The calculation that gets the crystal most wrong gives the best frequency. r2SCAN sets the layers of platinum diselenide about 15 % too far apart, yet it puts the in-plane Raman mode at 177.1 cm⁻¹, where experiment finds about 177. Three levels with much more reasonable spacings put it between 153.9 and 157.9 cm⁻¹.

## What was measured

The peaks come from "Electrical characterization of structured platinum diselenide devices" (2017, arXiv:1707.06824). Platinum layers of 0.5, 2 and 5 nm were selenized. They swell about fourfold, so the polycrystalline films were roughly 2 to 20 nm thick. With 532 nm excitation they show an Eg peak near 177 cm⁻¹ (selenium moving in the plane) and an A1g peak near 210 cm⁻¹ (selenium moving out of it). Both positions are approximate, and the first stands for a peak that shifts slightly downwards as the films thicken.

## The plan

The 1T cell holds one platinum and two selenium atoms, so it has exactly one Eg pair and one A1g mode. Neither carries a dipole. The lack of linear-response runs, and so of LO modes, at r2SCAN and rev-vdW-DF2 therefore does no harm here.

LDA is the simplest rung and often binds layers too tightly. PBE+D3(BJ) adds pairwise dispersion, and rev-vdW-DF2 treats it through a nonlocal correlation term. r2SCAN, usually dearer per step, should describe the bonds within a layer well but lacks long-range dispersion. PBE phonons, which would have isolated the effect of D3, did not finish in time. Each level uses its own relaxed cell, with static nuclei and no spin–orbit coupling.

## Inputs and outputs

The LDA run in VASP 6.6.1 first finishes the relaxation (`ISIF = 3`), then displaces atoms by 0.015 Å (`IBRION = 6`). In the output, the degenerate lines 5 and 6 are Eg and line 4 is A1g.

Input file:

```
=== INCAR.step1 ===
PREC = Accurate
ENCUT = 600
EDIFF = 1E-8
ISMEAR = 0
SIGMA = 0.03
LREAL = F
LASPH = T
NELM = 80
ALGO = Normal
ISIF = 3
LWAVE = F
LCHARG = F
GGA = CA
KPAR = 2
IBRION = 2
NSW = 40
EDIFFG = -0.002
=== INCAR.step2 ===
PREC = Accurate
ENCUT = 600
EDIFF = 1E-8
ISMEAR = 0
SIGMA = 0.03
LREAL = F
LASPH = T
NELM = 80
ALGO = Normal
ISIF = 2
LWAVE = F
LCHARG = F
GGA = CA
KPAR = 2
IBRION = 6
NFREE = 2
POTIM = 0.015
NSW = 1
=== KPOINTS ===
regular mesh
0
Gamma
  9 9 5
=== POSCAR at the start ===
PtSe2
1.0
    3.7439934390      0.0000000000     -0.0000000000
   -1.8719967195      3.2423934298      0.0000000000
    0.0000000000      0.0000000000      4.7566274504
  Pt              Se
     1     2
Direct
     0.0000000000000000    0.0000000000000000    1.0000000000000000
     0.3333333332999970    0.6666666667000030    0.2658415557905662
     0.6666666667000030    0.3333333332999970    0.7341584442094339
=== PAW datasets ===
Pt Se (LDA set)
[the cell comes from an earlier relaxation]
```

Command:

```
cp INCAR.step1 INCAR
mpirun -np 2 vasp_std > vasp.out
cp CONTCAR POSCAR
cp INCAR.step2 INCAR
mpirun -np 2 vasp_std > vasp.out
```

Output ([...] marks what is left out):

```
--- OSZICAR ---
[last line of the first step]
   2 F= -.17091183E+02 E0= -.17090799E+02  d E =-.856453E-06
--- OUTCAR ---
 Subroutine INISYM returns: Found 12 space group operations
 Found     50 irreducible k-points:
   k-points           NKPTS =     50   k-points in BZ     NKDIM =     50   number of bands    NBANDS=     15
[...]
   1 f  =    6.560783 THz    41.222613 2PiTHz  218.844154 cm-1    27.133205 meV
   2 f  =    6.521252 THz    40.974236 2PiTHz  217.525561 cm-1    26.969720 meV
   3 f  =    6.521252 THz    40.974236 2PiTHz  217.525561 cm-1    26.969720 meV
   4 f  =    6.320620 THz    39.713624 2PiTHz  210.833176 cm-1    26.139971 meV
   5 f  =    4.614800 THz    28.995645 2PiTHz  153.933165 cm-1    19.085271 meV
   6 f  =    4.614800 THz    28.995645 2PiTHz  153.933165 cm-1    19.085271 meV
   7 f/i=    0.000010 THz     0.000064 2PiTHz    0.000340 cm-1     0.000042 meV
   8 f/i=    0.000027 THz     0.000172 2PiTHz    0.000913 cm-1     0.000113 meV
   9 f/i=    0.000027 THz     0.000172 2PiTHz    0.000913 cm-1     0.000113 meV
```

Time: 2.8 min of wall time (5.4 min of CPU time) on 2 MPI ranks of Intel Xeon Platinum 8488C (Sapphire Rapids), shared host; peak memory 0.44 GiB.

The r2SCAN run changes the functional, the datasets and the cell; note the third lattice vector.

The input, as changes against the previous one (- removed, + added):

```diff
-INCAR.step1: GGA = CA
+INCAR.step1: LMIXTAU = T
+INCAR.step1: METAGGA = R2SCAN
-INCAR.step2: GGA = CA
+INCAR.step2: LMIXTAU = T
+INCAR.step2: METAGGA = R2SCAN
-POSCAR: 3.74399 0.00000 -0.00000
-POSCAR: -1.87200 3.24239 0.00000
-POSCAR: 0.00000 0.00000 4.75663
+POSCAR: 3.71882 0.00000 0.00000
+POSCAR: -1.85941 3.22059 -0.00000
+POSCAR: 0.00000 0.00000 5.81116
-POSCAR: 0.00000 0.00000 1.00000
-POSCAR: 0.33333 0.66667 0.26584
-POSCAR: 0.66667 0.33333 0.73416
-PAW: Pt Se (LDA set)
+POSCAR: 0.00000 0.00000 0.00000
+POSCAR: 0.33333 0.66667 0.22562
+POSCAR: 0.66667 0.33333 0.77438
+PAW: Pt Se (PBE set)
```

Run as:

```
cp INCAR.step1 INCAR
mpirun -np 2 vasp_std > vasp.out
cp CONTCAR POSCAR
cp INCAR.step2 INCAR
mpirun -np 2 vasp_std > vasp.out
```

Output ([...] marks what is left out):

```
--- OSZICAR ---
[last line of the first step]
   1 F= -.81498561E+02 E0= -.81498561E+02  d E =-.814986E+02
--- OUTCAR ---
 Subroutine INISYM returns: Found 12 space group operations
 Found     50 irreducible k-points:
[...]
   1 f  =    6.893393 THz    43.312464 2PiTHz  229.938833 cm-1    28.508769 meV
   2 f  =    6.520617 THz    40.970248 2PiTHz  217.504387 cm-1    26.967095 meV
   3 f  =    6.520617 THz    40.970248 2PiTHz  217.504387 cm-1    26.967095 meV
   4 f  =    6.177053 THz    38.811570 2PiTHz  206.044316 cm-1    25.546228 meV
   5 f  =    5.309642 THz    33.361466 2PiTHz  177.110600 cm-1    21.958906 meV
   6 f  =    5.309642 THz    33.361466 2PiTHz  177.110600 cm-1    21.958906 meV
   7 f/i=    0.000115 THz     0.000721 2PiTHz    0.003830 cm-1     0.000475 meV
   8 f/i=    0.000859 THz     0.005398 2PiTHz    0.028659 cm-1     0.003553 meV
   9 f/i=    0.000859 THz     0.005398 2PiTHz    0.028659 cm-1     0.003553 meV
```

The run used 29 min of wall time (58 min of CPU time) on 2 MPI ranks of Intel Xeon Platinum 8259CL at 2.50GHz (Skylake/Cascade Lake), shared host; peak memory 0.56 GiB.

The last OSZICAR lines show another difference. With LDA, `F` and `E0` differ by about 0.4 meV, a sign of partly filled states; with r2SCAN they are equal, as for a gapped crystal. The other two levels are metallic as well, and all three metallic cells ran with a mesh and a narrow smearing chosen for a semiconductor.

## The comparison

The table sets both modes beside experiment.

```
quantity                                unit  measured  LDA: value, miss  PBE+D3(BJ): value, miss  r2SCAN: value, miss  rev-vdW-DF2: value, miss
Eg Raman mode, in-plane Se              cm⁻¹  ≈177      153.9, −23.1      155.5, −21.5             177.1, +0.1          157.9, −19.1
A1g Raman mode, out-of-plane Se         cm⁻¹  ≈210      210.8, +0.8       206.9, −3.1              206.0, −4.0          199.8, −10.2
CPU time of the runs behind the values  min             5.4 (Xeon 8488C)  13 (EPYC 7R13)           58 (Xeon 8259CL)     25 (Xeon 6975P)
```

The processors differ, so the times give only a sense of scale: minutes to an hour.

## Hits and misses

For A1g, LDA, PBE+D3(BJ) and r2SCAN all come within 4 cm⁻¹. The paper states no sample temperature for the Raman spectra. If it was near room temperature, heat and anharmonicity typically lower such a mode by roughly 1 to 3 %, so a sound harmonic value should lie some 2 to 6 cm⁻¹ above the peak. None of the three does: LDA is only 0.8 cm⁻¹ above it, and the other two are below. The LDA and PBE+D3(BJ) values also carry the warning about the coarse mesh. With a rounded peak and so rough an allowance, the three can't be ranked. rev-vdW-DF2 is 10.2 cm⁻¹ low, which fits its Pt–Se bond, the longest of the four at 2.54 Å.

For Eg, the three metallic runs are 11 to 13 % low, well beyond the few per cent usual for such functionals. The thermal allowance widens the gap. A wrong assignment is unlikely, since every other computed optical mode lies at 199.8 cm⁻¹ or higher. The paper states no wavenumber calibration, but a shifted scale would leave the separation of the peaks intact: it is about 33 cm⁻¹ in experiment, but 56.9 with LDA, 51.4 with PBE+D3(BJ), 41.9 with rev-vdW-DF2 and 28.9 with r2SCAN.

Bond length is not the main cause either. LDA has a shorter Pt–Se bond than r2SCAN (2.504 against 2.516 Å), yet its Eg mode is 23.2 cm⁻¹ lower. Nor does a short layer spacing suffice. Against a deposited reference cell good to about 1 %, c is 6 % short with LDA and 5 % with PBE+D3(BJ), but only 2 % with rev-vdW-DF2, which still misses by 19.1 cm⁻¹. In the plane, where this mode moves, r2SCAN lies nearest the reference, with a at 3.719 against 3.724 Å, while the other three give 3.744 to 3.781 Å. A stretched plane would soften Eg, but LDA has the least stretch and the lowest frequency, so this can be only part of the cause.

What the three low values share besides is contact between layers together with metallic character. In this mode the selenium planes facing each other across the gap move in opposite directions, so simple springs between them would raise the frequency. The lowering should then come from weaker forces within the layer or from electrons at the Fermi level. The latter are just what a coarse mesh treats badly, and spin–orbit coupling could alter them too. How much of the miss is mesh error remains open; rev-vdW-DF2 phonons on a much denser mesh would show it.

The measured downshift with thickness has the same sign as the computed lowering, but it is slight, so film thickness hardly accounts for 20 cm⁻¹.

The r2SCAN hit looks at least partly accidental. Its cell is sound in the plane, but its gap between selenium planes is 3.189 Å, against 2.228 to 2.378 Å at the other levels, so it describes nearly separate layers, whereas bulk platinum diselenide is a semimetal. The paper does find semiconducting behaviour in the thinnest film, but the two thicker ones barely respond to a gate voltage, and their Eg peak lies only slightly lower. Missing dispersion would stretch the spacing, but about 15 % is a lot for r2SCAN, and the relaxation may have settled in a false minimum. r2SCAN phonons at the reference cell would test the agreement.

## What the measurement can and can't decide

Two rounded peak positions are enough to confirm the order of the modes and to expose errors of 20 cm⁻¹ in Eg. They can't rank the three levels that agree on A1g, or give meaning to a miss of 0.1 cm⁻¹. Nor do they vouch for the structure behind a frequency: judged by these peaks alone, the cell with 14.5 % too much volume would pass as the best.
